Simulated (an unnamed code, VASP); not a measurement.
# Cross-check of Cu3SbSe4 between VASP and the unnamed code, part 2 of 2

One calculation is typed for both programs; each brings its own data sets. How far apart do they land? The cell is taken from a series of runs on this material, whose earlier steps may have relaxed, scaled, displaced or heated it; both programs get it as it stands.

VASP 6.6.1 and the unnamed code.

So far: Set-up; VASP: relaxation of cell and atoms, BLYP with D3(BJ).

### 3. The unnamed code: relaxation of cell and atoms, BLYP with D3(BJ)

Level of this step: the unnamed code beside VASP: Kohn-Sham DFT, plane waves, BLYP with D3(BJ) (unnamed code).

The unnamed code runs on its default PAW (the set named soft_2) files.

The same cell, functional (in two slightly different forms), mesh and smearing now go to the unnamed code, which takes its cutoff from its data sets.

input.yaml

```yaml
crystal:
  lattice:
    - [-2.83045, 2.83045, 5.64]
    - [2.83045, -2.83045, 5.64]
    - [2.83045, 2.83045, -5.64]
  atoms:
    - { symbol: Cu, position: [0.5, 0.5, 0.0] }
    - { symbol: Cu, position: [0.75, 0.25, 0.5] }
    - { symbol: Cu, position: [0.25, 0.75, 0.5] }
    - { symbol: Sb, position: [0.0, 0.0, 0.0] }
    - { symbol: Se, position: [0.61081, 0.61081, 0.4842] }
    - { symbol: Se, position: [0.38919, 0.87339, 0.0] }
    - { symbol: Se, position: [0.12661, 0.12661, 0.5158] }
    - { symbol: Se, position: [0.87339, 0.38919, 0.0] }
kpoints:
  mp_grid: { grid: [8, 8, 8] }
hamiltonian:
  xc: blyp
  dispersion: d3bj
scf:
  occupations: { method: gaussian, width: 0.1 }
output:
  forces: true
  stress: true
  eigenvalues: true
relax:
  adjacent_minimum: "off"
  f_tol: 0.005
  max_steps: 60
  cell: { stress_tol: 0.03 }
```

The run is started by

```console
> dft run input.yaml --threads 4 --pin off --max-ram 16384MiB --backend cpu --events-out ev --progress --plain --runs-dir out
```

Numbers of over 12 decimals in the logs are rounded to 6 here.

Output:

```text
Engine: dft, aarch64-unknown-linux-gnu
Pseudopotentials: kind: paw
Pseudopotential: Cu, paw, valence charge 19, recommended cutoff 420 eV (normal), Cu.paw
Pseudopotential: Sb, paw, valence charge 15, recommended cutoff 420 eV (normal), Sb.paw
Pseudopotential: Se, paw, valence charge 16, recommended cutoff 420 eV (normal), Se.paw
Functional definition: BLYP
  parameter beta = 0.0042
  parameter a = 0.04918
  parameter b = 0.132
  parameter c = 0.2533
  parameter d = 0.349
  exchange = b88_x(beta = beta)
  correlation = lyp_c(a = a, b = b, c = c, d = d)
Crystal: 8 atoms, lattice volume = 180.738 Å³
Basis set: ecut = 420 eV, 3547 PW (Γ), exchange–correlation on 96×96×96 points (8 copies of the dense FFT grid, shifted against one another)
Bands: 82, of which v1, the nominal top of the filled ones, is band 68 counted from 1 (67 counted from 0)
Symmetry: 8 space group operations
Space group: I-42m (ITA 121), of the structure as read, at distance tolerance 5.7e-5 Å
k-points: 59 of 512 (time reversal used)
Non-local potential: Cu, projectors of the file, l = 0: 3, l = 1: 2, l = 2: 3, l = 3: 1
Non-local potential: Sb, projectors of the file, l = 0: 2, l = 1: 2, l = 2: 2, l = 3: 2
Non-local potential: Se, projectors of the file, l = 0: 2, l = 1: 2, l = 2: 3, l = 3: 1
PAW form: soft (Blöchl's): semilocal exchange-correlation on the pseudo side does not see the compensation charge
PAW frozen core: Cu, regenerated for the run's functional, and the local potential with it (the file was generated under x = pbe(κ = 0.804, μ = 0.219515), c = pbe(β = 0.066725))
PAW frozen core: Sb, regenerated for the run's functional, and the local potential with it (the file was generated under x = pbe(κ = 0.804, μ = 0.219515), c = pbe(β = 0.066725))
PAW frozen core: Se, regenerated for the run's functional, and the local potential with it (the file was generated under x = pbe(κ = 0.804, μ = 0.219515), c = pbe(β = 0.066725))
PAW one-centre angular grid: Cu, 590 points (default); XC on 64 Gauss nodes
PAW one-centre angular grid: Sb, 590 points (default); XC on 64 Gauss nodes
PAW one-centre angular grid: Se, 590 points (default); XC on 64 Gauss nodes
Initial density: superposition of atomic densities (neutral atoms: chi_scale 0, normalization atom), corrected by the library's trained network
Initial wavefunctions: pseudopotential atomic-orbital guess
Functional: x = b88, c = lyp
SCF iter   1: F=—  HF=-48332.779464 eV  |F-HF|=—  |Δ(HF+E_count)|=         —  Δρ=8.66e-3  dr2=1.32e-1  ethr=1.77e-3  ⟨swp⟩=6.0  Hψ=18123  notcnv=0  defer=69
preconditioner: auto → LDOS  [metal: Δε(μ)=0.059 eV  Ē_g=9.228 eV  σ=0.100 eV  W_gap=0.30  n_scr=60 (ndim 8)  ℏωp=21.7 eV  f_vac=0.133  D(μ)=1.47/eV (n_scr^D=2)  β→1.0]
SCF iter   2: F=—  HF=-48332.787918 eV  |F-HF|=—  |Δ(HF+E_count)|=   8.45e-3  Δρ=1.20e-2  dr2=1.93e-1  ethr=9.69e-5  ⟨swp⟩=2.0  Hψ=7747  notcnv=0  defer=513
SCF iter   3: F=—  HF=-48332.753982 eV  |F-HF|=—  |Δ(HF+E_count)|=   3.39e-2  Δρ=5.21e-3  dr2=2.97e-2  ethr=9.69e-5  ⟨swp⟩=2.0  Hψ=8483  notcnv=0  defer=513
SCF iter   4: F=—  HF=-48332.747273 eV  |F-HF|=—  |Δ(HF+E_count)|=   6.71e-3  Δρ=7.61e-4  dr2=1.01e-3  ethr=2.18e-5  ⟨swp⟩=2.0  Hψ=6741  notcnv=0  defer=498
SCF iter   5: F=—  HF=-48332.747014 eV  |F-HF|=—  |Δ(HF+E_count)|=   2.59e-4  Δρ=1.21e-4  dr2=1.83e-5  ethr=7.46e-7  ⟨swp⟩=3.0  Hψ=8157  notcnv=0  defer=498
SCF iter   6: F=—  HF=-48332.747004 eV  |F-HF|=—  |Δ(HF+E_count)|=   9.77e-6  Δρ=5.85e-5  dr2=4.02e-6  ethr=1.34e-8  ⟨swp⟩=2.0  Hψ=8228  notcnv=0  defer=498
SCF iter   7: F=—  HF=-48332.747004 eV  |F-HF|=—  |Δ(HF+E_count)|=   5.54e-8  Δρ=2.87e-5  dr2=1.00e-6  ethr=2.96e-9  ⟨swp⟩=2.0  Hψ=5496  notcnv=0  defer=498
SCF iter   8: F=—  HF=-48332.747004 eV  |F-HF|=—  |Δ(HF+E_count)|=   9.31e-8  Δρ=8.80e-6  dr2=1.06e-7  ethr=7.35e-10  ⟨swp⟩=2.0  Hψ=5727  notcnv=0  defer=498
SCF iter   9: F=-48332.747004 eV  HF=-48332.747004 eV  |F-HF|=1.35e-9  |Δ(HF+E_count)|=   5.83e-9  Δρ=1.00e-6  dr2=9.34e-10  ethr=7.35e-11  ⟨swp⟩=10.3  Hψ=22061  notcnv=0
SCF 1 converged in 9 iterations: F = -48332.747004 eV  dr2 = 9.34e-10
  greatest PAW one-centre occupation: 1.000 electrons in one spin orbital (limit 2), on the Cu atom at site 0 (counted from 0), in its partial waves of l = 0
relax step   1: F+E_penalty+E_count = -48332.74700395 eV  Δ(F+E_penalty+E_count) = +0.000e0 eV  max|allowed force component| = 4.796e-1 eV/Å  Δτ_max = 0.0000 Å  P = +0.144 GPa  Ω = 180.738 Å³  (9 SCF iters, dr2 threshold 1.00e-7 eV, accepted)
[...]
relax step   4: F+E_penalty+E_count = -48332.89671019 eV  Δ(F+E_penalty+E_count) = -8.265e-4 eV  max|allowed force component| = 1.969e-3 eV/Å  Δτ_max = 0.0046 Å  P = -0.009 GPa  Ω = 179.734 Å³  energy of the carried Pulay correction = +2.290e-4 eV  (6 SCF iters, dr2 threshold 2.56e-7 eV, accepted)
[...]
relax step   5: F+E_penalty+E_count = -48332.89648607 eV  Δ(F+E_penalty+E_count) = +2.241e-4 eV  max|allowed force component| = 1.992e-3 eV/Å  Δτ_max = 0.0000 Å  P = -0.009 GPa  Ω = 179.734 Å³  stress off target by 1.00e-2 GPa  SCF on the basis re-selected at this cell (its energy is not comparable with the rows above)  (6 SCF iters)
basis re-selected at this cell: Δ(F+E_penalty+E_count) = +2.241e-4 eV, ΔP = -0.000 GPa vs the last step (what re-selecting the basis moved, of the pressure what is left beyond the Pulay correction that the steps carried, after the strain that the cell walked since its last selection, with what the two solves' SCF thresholds leave and, on support functions, any second-order correction that the steps lacked; it is no m [...]
SCF converged after 6 iterations
Free energy (F): -48332.896486 eV
Harris-Foulkes:  -48332.896486 eV  (|F-HF|=7.28e-12)
Internal energy: -48332.884924 eV  (E = F + TS)
E sigma→0 (E₀):  -48332.890705 eV
Entropy (-TS):   -0.011562 eV (-1.445 meV/atom)
Fermi energy:    9.616060 eV
--- Per-component energies (eV) ---
  E_band       = -3112.353947
  E_kinetic    = 1588.353211
  E_local      = -28131.347481  (includes V_loc(G=0)·N_el)
  E_nonlocal   = -864.883588
  E_hartree    = 13051.948754
  E_xc         = -813.406915
  E_vxc        = -817.663527  (∫ρ·V_xc dr)
  E_paw        = -17325.480394  (= ΣΔE_a)
  E_vpaw       = -990.708393  (= ΣTr[D̂ρ^β])
  E_aug_tail   = -0.001603  (compensation charges beyond the density's cutoff)
  E_ewald      = -15832.192695
  E_disp       = -6.849725  (pairwise vdW)
  E_core_change = 0.975512  (= ΣΔE_core)
  E_smearing   = -0.011562  (= −TS)
  E_closure    = -0.000000  (closes the sum)
  Σ components = -48332.896486   (vs F -48332.896486, Δ=0.00e0)
--- Forces (eV/Å), atoms counted from 1 ---
  atom   1  Cu     0.00000000    -0.00000000     0.00000000
  atom   2  Cu     0.00000000     0.00000000    -0.00000000
  atom   3  Cu    -0.00000000     0.00000000     0.00000000
  atom   4  Sb     0.00000000     0.00000000    -0.00000000
  atom   5  Se    -0.00199192    -0.00199192     0.00085734
  atom   6  Se    -0.00199192     0.00199192    -0.00085734
  atom   7  Se     0.00199192     0.00199192     0.00085734
  atom   8  Se     0.00199192    -0.00199192    -0.00085734
  max |Σ_I F_I| component: 1.24e-16 eV/Å
--- Stress (GPa, compression-positive) ---
       -0.010047       0.000000      -0.000000
       -0.000000      -0.010047       0.000000
       -0.000000       0.000000      -0.006490
  P = ⅓ Tr σ = -0.0089 GPa (-0.089 kbar)
--- Band table (eV; the first three rows and the last of 59) ---
  k-point 0: bands = [... 64 lower, 8.0449, 9.0411, 9.8661, 9.8787, 9.8787, 10.8480, 12.0234, 12.0234, ... 10 higher]
  k-point 1: bands = [... 64 lower, 8.2676, 8.6959, 9.5550, 9.8315, 9.9074, 11.2464, 11.9275, 12.0274, ... 10 higher]
  k-point 2: bands = [... 64 lower, 8.1012, 8.7159, 8.8586, 9.6873, 9.8806, 11.6783, 12.0063, 12.0267, ... 10 higher]
  k-point 58: bands = [... 64 lower, 8.4788, 8.4788, 8.7238, 8.7238, 9.9109, 10.7683, 11.1118, 11.1118, ... 10 higher]
--- Relaxed structure (4 steps of the walk, 4 accepted, 1 SCFs on fresh bases) ---
  F+E_penalty+E_count = -48332.89648607 eV   max|allowed force component| = 1.992e-3 eV/Å   (the final SCF, on the basis selected at the relaxed cell)
  cell:  # Å, volume = 179.7338 Å³
    - [-2.826338, 2.826338, 5.624991]
    - [2.826338, -2.826338, 5.624991]
    - [2.826338, 2.826338, -5.624991]
  atoms:
    - { symbol: Cu, position: [0.5, 0.5, 4.596592792604031e-19] }
    - { symbol: Cu, position: [0.75, 0.250000, 0.500000] }
    - { symbol: Cu, position: [0.250000, 0.75, 0.500000] }
    - { symbol: Sb, position: [3.8308488578635956e-19, 0, 4.596592792604039e-19] }
    - { symbol: Se, position: [0.595869, 0.595869, 0.461315] }
    - { symbol: Se, position: [0.404131, 0.865446, 0.0] }
    - { symbol: Se, position: [0.134554, 0.134554, 0.538685] }
    - { symbol: Se, position: [0.865446, 0.404131, 0.0] }
```

Run time: 2.4 min. Hardware: 4 threads of Arm Neoverse V1, shared host; peak memory 1.1 GiB.

### 4. Side by side

Known differences besides the potentials themselves: the data sets hold 136 valence electrons in the unnamed code (on its default PAW (the set named soft_2) files) and 62 in VASP; the cutoff is 420 eV in the unnamed code and 600 eV in VASP; the unnamed code makes its cores anew for this functional, VASP keeps those of its PBE data sets; VASP's log shows a relativistic correction to its local exchange, the unnamed code's none; the unnamed code adds a Pulay correction to the stress that steers its cell, VASP none. Total energies have different zeros and are not compared.

Compared:

```
                                         quantity  unnamed   VASP  difference
                                      volume (Å³)  179.73  180.51     -0.43 %
edge a after relaxation, in the typed setting (Å)   6.901   6.910     -0.14 %
```

### 5. What came out

| Quantity | Value |
| --- | --- |
| difference in volume (relaxation of cell and atoms, BLYP with D3(BJ)) | -0.43 % |

The difference in volume is -0.43 % (relaxation of cell and atoms, BLYP with D3(BJ)), within the 1.2 % picked in this series as the mark of a large difference, as far as the stopping tolerances let one tell. The data sets hold unlike numbers of valence electrons (136 in the unnamed code and 62 in VASP), so part of the differences may come from the potentials. How closely two codes agree says nothing of how well the functional describes the real material.

[Lines on the potential files, build, host, timing and source positions are cut from VASP's logs without a mark.]

[Logs are printed without paths, hosts, clocks, repeated set-up lines and the standing remarks that a program may print on its own settings, such as how far it seeks lower states.]

[Hosts, paths, dates, database ids (printed as entryN), source tags and the programs' standing remarks are cut or masked in the printed files.]

[VASP runs that did not converge can be left out without a line of their own.]
